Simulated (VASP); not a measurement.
# TaRu (P4/mmm) in VASP: further runs, part 2 of 2

VASP 6.6.1.

## (3) Single point, PBEsol

This run uses another cell than the first one, of 15.32 Å³/atom.

INCAR reads:

```
ALGO = Normal
EDIFF = 1E-7
ENCUT = 520
GGA = PS
ISIF = 2
ISMEAR = -1
LASPH = True
LCHARG = True
LELF = True
LREAL = False
LVHAR = True
LWAVE = False
NBANDS = 20
NELM = 80
PREC = Accurate
SIGMA = 0.1
```

KPOINTS reads:

```
k-points
0
Gamma
  9 9 9
```

POSCAR reads:

```
TaRu
1.0
    3.0221595076      0.0000000000      0.0000000000
    0.0000000000      3.0221595076      0.0000000000
    0.0000000000      0.0000000000      3.3547653362
Ta Ru
1 1
Direct
    0.5000000000      0.5000000000      0.5000000000
    0.0000000000      0.0000000000      0.0000000000
```

Potentials or basis: VASP PAW PBE potentials, release 64 (Ta_pv, Ru_pv).

Started as:

```bash
$ cat potpaw_PBE.64/Ta_pv/POTCAR potpaw_PBE.64/Ru_pv/POTCAR > POTCAR
$ mpirun -np 1 vasp_std > vasp.out
```

OUTCAR:

```text
EDIFF = 1E-7
   ENCUT = 520
   GGA = PS
   ISIF = 2
   ISMEAR = -1
   LASPH = True
   LREAL = False
   NELM = 80
   PREC = Accurate

 ion  position               nearest neighbor table
   1  0.500  0.500  0.500-   2 2.72   2 2.72   2 2.72   2 2.72   2 2.72   2 2.72   2 2.72   2 2.72

   2  0.000  0.000  0.000-   1 2.72   1 2.72   1 2.72   1 2.72   1 2.72   1 2.72   1 2.72   1 2.72

  LATTYP: Found a simple tetragonal cell.
 ALAT       =     3.0221595076
 C/A-ratio  =     1.1100556830

  Lattice vectors:

 A1 = (   3.0221595076,   0.0000000000,   0.0000000000)
 A2 = (   0.0000000000,   3.0221595076,   0.0000000000)
 A3 = (   0.0000000000,   0.0000000000,   3.3547653362)

Analysis of symmetry for initial positions (statically):
=====================================================================
 Subroutine PRICEL returns:
 Original cell was already a primitive cell.

 Routine SETGRP: Setting up the symmetry group for a
 simple tetragonal supercell.

 Subroutine GETGRP returns: Found 16 space group operations
 (whereof 16 operations were pure point group operations)
 out of a pool of 16 trial point group operations.

The static configuration has the point symmetry D_4h.

Analysis of symmetry for dynamics (positions and initial velocities):
=====================================================================
 Subroutine PRICEL returns:
 Original cell was already a primitive cell.

 Routine SETGRP: Setting up the symmetry group for a
 simple tetragonal supercell.

 Subroutine GETGRP returns: Found 16 space group operations
 (whereof 16 operations were pure point group operations)
 out of a pool of 16 trial point group operations.

The dynamic configuration has the point symmetry D_4h.

 Subroutine INISYM returns: Found 16 space group operations
 (whereof 16 operations are pure point group operations),
 and found     1 'primitive' translations

----------------------------------------------------------------------------------------

                                     Primitive cell

  volume of cell :      30.6406

  direct lattice vectors                    reciprocal lattice vectors
     3.022159508  0.000000000  0.000000000     0.330889219  0.000000000  0.000000000
     0.000000000  3.022159508  0.000000000     0.000000000  0.330889219  0.000000000
     0.000000000  0.000000000  3.354765336     0.000000000  0.000000000  0.298083442

  length of vectors
     3.022159508  3.022159508  3.354765336     0.330889219  0.330889219  0.298083442

  position of ions in fractional coordinates (direct lattice)
     0.500000000  0.500000000  0.500000000
     0.000000000  0.000000000  0.000000000

  ion indices of the primitive-cell ions
   primitive index   ion index
                 1           1
                 2           2

----------------------------------------------------------------------------------------

 KPOINTS: k-points

Automatic generation of k-mesh.
 Grid dimensions read from file:
 generate k-points for:    9    9    9

 Generating k-lattice:

  Cartesian coordinates                     Fractional coordinates (reciprocal lattice)
     0.036765469  0.000000000  0.000000000     0.111111111  0.000000000  0.000000000
     0.000000000  0.036765469  0.000000000     0.000000000  0.111111111  0.000000000
     0.000000000  0.000000000  0.033120382     0.000000000  0.000000000  0.111111111

  Length of vectors
     0.036765469  0.036765469  0.033120382

  Shift w.r.t. Gamma in fractional coordinates (k-lattice)
     0.000000000  0.000000000  0.000000000

 Subroutine IBZKPT returns following result:
 ===========================================

 Found     75 irreducible k-points:

 Following reciprocal coordinates:
            Coordinates               Weight
  0.000000  0.000000  0.000000      1.000000
  0.111111  0.000000  0.000000      4.000000
  0.222222  0.000000  0.000000      4.000000
  0.333333  0.000000  0.000000      4.000000
  0.444444  0.000000  0.000000      4.000000
  0.111111  0.111111  0.000000      4.000000
[... 16 lines left out ...]
  0.333333  0.111111  0.111111     16.000000
  0.444444  0.111111  0.111111     16.000000
 [... further k-points ...]
   k-points           NKPTS =     75   k-points in BZ     NKDIM =     75   number of bands    NBANDS=     20
   number of dos      NEDOS =    301   number of ions     NIONS =      2
   total plane-waves  NPLWV =  16128
   dimension x,y,z NGX =    24 NGY =   24 NGZ =   28
   dimension x,y,z NGXF=    48 NGYF=   48 NGZF=   56
   ions per type =               1   1
   NGX,Y,Z   is equivalent  to a cutoff of  13.20, 13.20, 13.88 a.u.
   NGXF,Y,Z  is equivalent  to a cutoff of  26.40, 26.40, 27.75 a.u.
 SYSTEM =  unknown system
   PREC   = accura    normal or accurate (medium, high low for compatibility)
   ISTART =      0    job   : 0-new  1-cont  2-samecut
   ICHARG =      2    charge: 1-file 2-atom 10-const
   ISPIN  =      1    spin polarized calculation?
   LNONCOLLINEAR =      F non collinear calculations
   LSORBIT =      F    spin-orbit coupling
   LASPH  =      T    aspherical Exc in radial PAW
   ENCUT  =  520.0 eV  38.22 Ry    6.18 a.u.   5.62  5.62  6.24*2*pi/ulx,y,z
   NELM   =     80;   NELMIN=  2; NELMDL= -5     # of ELM steps
   EDIFF  = 0.1E-06   stopping-criterion for ELM
   LREAL  =      F    real-space projection
   EDIFFG = 0.1E-05   stopping-criterion for IOM
   NSW    =      0    number of steps for IOM
   IBRION =     -1    ionic relax: 0-MD 1-quasi-New 2-CG
   NFREE  =      0    steps in history (QN), initial steepest desc. (CG)
   ISIF   =      2    stress and relaxation
   ISYM   =      2    0-nonsym 1-usesym 2-fastsym
   POTIM  = 0.5000    time-step for ionic-motion
   TEBEG  =    0.0;   TEEND  =   0.0 temperature during run
   PSTRESS=    0.0 pullay stress
   NELECT =      25.0000    total number of electrons
   NUPDOWN=      -1.0000    fix difference up-down
   EMIN   =  10.00;   EMAX   =-10.00  energy-range for DOS
   EFERMI =   0.00;   METHOD = LEGACY
   ISMEAR =    -1;   SIGMA  =   0.10  broadening in eV -4-tet -1-fermi 0-gaus
   EFERMI_NEDOS =   21; number of points for ismear=-14 and -15
   IALGO  =     38    algorithm
   IMIX   =      4    mixing-type and parameters
     AMIX     =   0.40;   BMIX     =  1.00
     AMIX_MAG =   1.60;   BMIX_MAG =  1.00
  volume/ion in A,a.u.               =      15.32       103.39
  Fermi-wavevector in a.u.,A,eV,Ry     =   1.529757  2.890822 31.839774  2.340157
  Thomas-Fermi vector in A             =   2.637334
   LORBIT       =      0    0 simple, 1 ext, 2 COOP (PROOUT), +10 PAW based schemes
   GGA     = PS    functional components
   LHFCALC =     F    Hartree Fock is set to
   AEXX    =    0.0000 exact exchange contribution
   IVDW    =     0    specifies the selected vdW correction
   LEPSILON=     F    determine dielectric tensor
   LRPA    =     F    only Hartree local field effects (RPA)
 non-spin polarized calculation
  energy-cutoff  :      520.00
  volume of cell :       30.64
 maximum number of plane-waves:       837
 NGX is ok and might be reduce to    24
   NGX = 11   NGY = 11   NGZ = 13

 number of electron      25.0000000 magnetization

 Free energy of the ion-electron system (eV)
  ---------------------------------------------------
  ext. energy  EPLUGINS =         0.00000000
  ---------------------------------------------------
  free energy    TOTEN  =       -23.33226627 eV

  energy without entropy =      -23.27569999  energy(sigma->0) =      -23.30398313

 E-fermi :   9.6037     XC(G=0): -13.5742

 val. band max:        9.5656466905   @ k =   0.3333   0.0000   0.2222
 cond. band min:       9.6050886781   @ k =   0.3333   0.0000   0.1111
 fundamental gap:      0.0394419877
 Fermi energy:         9.6036689572

 k-point     1 :       0.0000    0.0000    0.0000
  band No.  band energies     occupation
      1     -33.3673      2.00000
      2     -33.3050      2.00000
      3     -33.3050      2.00000
      4     -25.1513      2.00000
      5     -25.0031      2.00000
      6     -25.0031      2.00000
[... 12 lines left out ...]
     19      19.1757      0.00000
     20      19.1757      0.00000
[... 507 lines left out ...]
 k-point    24 :       0.4444    0.1111    0.1111
  band No.  band energies     occupation
      1     -33.4724      2.00000
      2     -33.3410      2.00000
      3     -33.3029      2.00000
      4     -25.4947      2.00000
      5     -25.1586      2.00000
      6     -25.0367      2.00000
[... 12 lines left out ...]
     19      20.0629      0.00000
     20      22.5551      0.00000

 [... further k-points ...]

------------------------ aborting loop because EDIFF is reached ----------------------------------------

  FORCE on cell =-STRESS in cart. coord.  units (eV):
  Direction    XX          YY          ZZ          XY          YZ          ZX
  --------------------------------------------------------------------------------------
  -------------------------------------------------------------------------------------
  Total        0.5349578      0.5349578      0.8064004      0.0000000     -0.0000000      0.0000000
  in kB       27.9726223     27.9726223     42.1661966      0.0000000     -0.0000000      0.0000000
  external PRESSURE =      32.7038137 kB  Pullay stress =       0.0000000 kB

 VOLUME and BASIS-vectors are now :
 -----------------------------------------------------------------------------
  energy-cutoff  :      520.00
  volume of cell :       30.64
      direct lattice vectors                 reciprocal lattice vectors
     3.022159508  0.000000000  0.000000000     0.330889219  0.000000000  0.000000000
     0.000000000  3.022159508  0.000000000     0.000000000  0.330889219  0.000000000
     0.000000000  0.000000000  3.354765336     0.000000000  0.000000000  0.298083442

 POSITION                                       TOTAL-FORCE (eV/Angst)
 -----------------------------------------------------------------------------------
      1.51108      1.51108      1.67738         0.000000      0.000000      0.000000
      0.00000      0.00000      0.00000         0.000000      0.000000      0.000000
 -----------------------------------------------------------------------------------
    total drift:                                0.000000      0.000000     -0.000000

  FREE ENERGIE OF THE ION-ELECTRON SYSTEM (eV)
  ---------------------------------------------------
  free  energy   TOTEN  =       -23.3322662750 eV

  energy  without entropy=      -23.2756999857  energy(sigma->0) =      -23.30398313
```

OSZICAR:

```text
N       E                     dE             d eps       ncg     rms          rms(c)
DAV:   1     0.226326033367E+03    0.22633E+03   -0.14213E+04  3000   0.129E+03
DAV:   2    -0.190383158257E+02   -0.24536E+03   -0.24010E+03  3272   0.398E+02
DAV:   3    -0.245585400578E+02   -0.55202E+01   -0.54724E+01  3488   0.613E+01
DAV:   4    -0.245980740156E+02   -0.39534E-01   -0.39477E-01  3560   0.527E+00
DAV:   5    -0.245987197655E+02   -0.64575E-03   -0.64486E-03  3644   0.572E-01    0.199E+01
DAV:   6    -0.236074968550E+02    0.99122E+00   -0.20632E+00  3488   0.123E+01    0.805E+00
DAV:   7    -0.235049432392E+02    0.10255E+00   -0.20006E+00  3352   0.763E+00    0.437E+00
DAV:   8    -0.233372338045E+02    0.16771E+00   -0.10116E+00  3376   0.592E+00    0.758E-01
DAV:   9    -0.233325693049E+02    0.46645E-02   -0.18719E-02  3488   0.106E+00    0.207E-01
DAV:  10    -0.233322687709E+02    0.30053E-03   -0.73117E-04  3736   0.206E-01    0.570E-02
DAV:  11    -0.233322714309E+02   -0.26600E-05   -0.88379E-05  3508   0.557E-02    0.251E-02
DAV:  12    -0.233322664540E+02    0.49769E-05   -0.23740E-05  3432   0.281E-02    0.270E-03
DAV:  13    -0.233322662275E+02    0.22648E-06   -0.45585E-07  3592   0.448E-03    0.799E-04
DAV:  14    -0.233322662750E+02   -0.47462E-07   -0.29050E-08  2072   0.109E-03
   1 F= -.23332266E+02 E0= -.23303983E+02  d E =-.565663E-01
```

stdout:

```text
POSCAR found type information on POSCAR TaRu
 POSCAR found :  2 types and       2 ions
 scaLAPACK will be used
 -----------------------------------------------------------------------------
|                                                                             |
|                                                                             |
|     You enforced a specific xc type in the INCAR file but a different       |
|     I HOPE YOU KNOW WHAT YOU ARE DOING!                                     |
|                                                                             |
 -----------------------------------------------------------------------------

 LDA part: xc-table for (Slater+PW92), standard interpolation
 POSCAR, INCAR and KPOINTS ok, starting setup
 FFT: planning ... GRIDC
 FFT: planning ... GRID_SOFT
 FFT: planning ... GRID
 WAVECAR not read
 entering main loop
```

Run time: 28 s. Hardware: 1 thread of Intel Xeon 6975P-C, shared host; peak memory 0.18 GiB.

What came out:

```yaml
Free_energy: -23.3323 eV
Pressure: 3.3 GPa
Band_gap_on_the_k_mesh: zero (an odd number of electrons rules out a gap without spin polarisation)
```

Levels at points of the mesh, in eV from the Fermi level:
| k point | band 8 | band 9 | band 10 | band 11 | band 12 | band 13 | band 14 | band 15 | band 16 | band 17 |
| --- | --- | --- | --- | --- | --- | --- | --- | --- | --- | --- |
| (0.00, 0.00, 0.00) | -6.12 | -5.89 | -2.46 | -2.46 | -1.56 | 0.45 | 1.85 | 4.51 | 4.63 | 4.63 |

Caveat: the cell stands under pressure; the PAW data sets were made with another functional, which shifts forces and pressure a little; spin-orbit coupling is left out, which moves the levels of the heavy elements.

## (4) Single point, PBEsol

This run uses another cell than the first one, of 16.27 Å³/atom.

INCAR reads:

```
SYSTEM = TaRu
PREC = Accurate ; ENCUT = 520
EDIFF = 1E-6 ; ISMEAR = -1
SIGMA = 0.1 ; LREAL = .False.
LASPH = .True. ; NELM = 60
ALGO = Normal ; ISIF = 2
LWAVE = .False. ; LCHARG = .True.
GGA = PS ; LELF = .True.
LVHAR = .True. ; NBANDS = 20
```

KPOINTS reads:

```
Automatic mesh
0
Gamma
  9 9 9
  0 0 0
```

POSCAR reads:

```
TaRu
1.0
    3.0832296888      0.0000000000      0.0000000000
    0.0000000000      3.0832296888      0.0000000000
    0.0000000000      0.0000000000      3.4225566378
Ta Ru
1 1
Direct
    0.5000000000      0.5000000000      0.5000000000
    0.0000000000      0.0000000000      0.0000000000
```

Started as:

```bash
$ cat potpaw_PBE.64/Ta_pv/POTCAR potpaw_PBE.64/Ru_pv/POTCAR > POTCAR
$ mpirun -np 1 vasp_std > vasp.out
```

Wall time 24 s (1 thread of Intel Xeon 6975P-C, shared host); peak memory 0.18 GiB.

Results (log left out):

| Item | Value |
| --- | --- |
| Free energy | -23.2769 eV |
| Pressure | -12.0 GPa |
| Band gap on the k mesh | zero (an odd number of electrons rules out a gap without spin polarisation) |

Stress tensor (GPa, compression positive):
```
-12.49   0.00   0.00
  0.00 -12.49   0.00
  0.00   0.00 -10.96
```

Levels at points of the mesh, in eV from the Fermi level:
| k point | band 8 | band 9 | band 10 | band 11 | band 12 | band 13 | band 14 | band 15 | band 16 | band 17 |
| --- | --- | --- | --- | --- | --- | --- | --- | --- | --- | --- |
| (0.00, 0.00, 0.00) | -5.63 | -5.42 | -2.27 | -2.27 | -1.45 | 0.44 | 1.72 | 4.16 | 4.27 | 4.27 |

Caveat: the cell stands under tension; the PAW data sets were made with another functional, which shifts forces and pressure a little; spin-orbit coupling is left out, which moves the levels of the heavy elements.

## (5) Single point, PBEsol

This run uses another cell than the first one, of 16.74 Å³/atom.

INCAR reads:

```
PREC = Accurate
ENCUT = 520
EDIFF = 1E-6
ISMEAR = -1
SIGMA = 0.1
LREAL = False
LASPH = True
NELM = 60
ALGO = Normal
ISIF = 2
LWAVE = False
LCHARG = False
GGA = PS
NBANDS = 20
```

KPOINTS reads:

```
regular mesh
0
Gamma
  9 9 9
```

POSCAR reads:

```
TaRu
1.0
    3.1128779469      0.0000000000      0.0000000000
    0.0000000000      3.1128779469      0.0000000000
    0.0000000000      0.0000000000      3.4554678552
Ta Ru
1 1
Direct
    0.5000000000      0.5000000000      0.5000000000
    0.0000000000      0.0000000000      0.0000000000
```

Started as:

```bash
$ cat potpaw_PBE.64/Ta_pv/POTCAR potpaw_PBE.64/Ru_pv/POTCAR > POTCAR
$ mpirun -np 1 vasp_std > vasp.out
```

Wall time 25 s (1 thread of Intel Xeon 6975P-C, shared host); peak memory 0.18 GiB.

Results (log left out):

```yaml
Free_energy: -23.1884 eV
Pressure: -17.9 GPa
Band_gap_on_the_k_mesh: zero (an odd number of electrons rules out a gap without spin polarisation)
```

Stress tensor (GPa, compression positive):
```
-18.44   0.00   0.00
  0.00 -18.44   0.00
  0.00   0.00 -16.91
```

Levels at points of the mesh, in eV from the Fermi level:
```tsv
k point	band 9	band 10	band 11	band 12	band 13	band 14	band 15	band 16
(0.00, 0.00, 0.00)	-5.20	-2.18	-2.18	-1.40	0.43	1.66	4.00	4.10
```

Caveat: the cell stands under tension; the PAW data sets were made with another functional, which shifts forces and pressure a little; spin-orbit coupling is left out, which moves the levels of the heavy elements.

## (6) Overview

| cell | gap on the mesh (eV) | pressure (GPa) |
| --- | --- | --- |
| a = 2.991, b = 2.991, c = 3.320 Å, 2 atoms | none | 13.0 |
| a = 3.022, b = 3.022, c = 3.355 Å, 2 atoms | none | 3.3 |
| a = 3.083, b = 3.083, c = 3.423 Å, 2 atoms | none | -12.0 |
| a = 3.113, b = 3.113, c = 3.455 Å, 2 atoms | none | -17.9 |

Alike in all rows: task single point; level PBEsol; potentials or basis VASP PAW PBE potentials, release 64 (Ta_pv, Ru_pv); no spin polarisation; k mesh 9 × 9 × 9; cutoff (eV) 520; smearing fermi-dirac 0.1 eV.

Caveats: the PAW data sets were made with another functional, which shifts forces and pressure a little; spin-orbit coupling is left out, which moves the levels of the heavy elements; the cell stands under pressure (at least some runs); the cell stands under tension (at least some runs).

Absolute energies hang on the potentials; compare differences alone.

The gap in the log of VASP goes by the Fermi energy; the results here count the filled bands.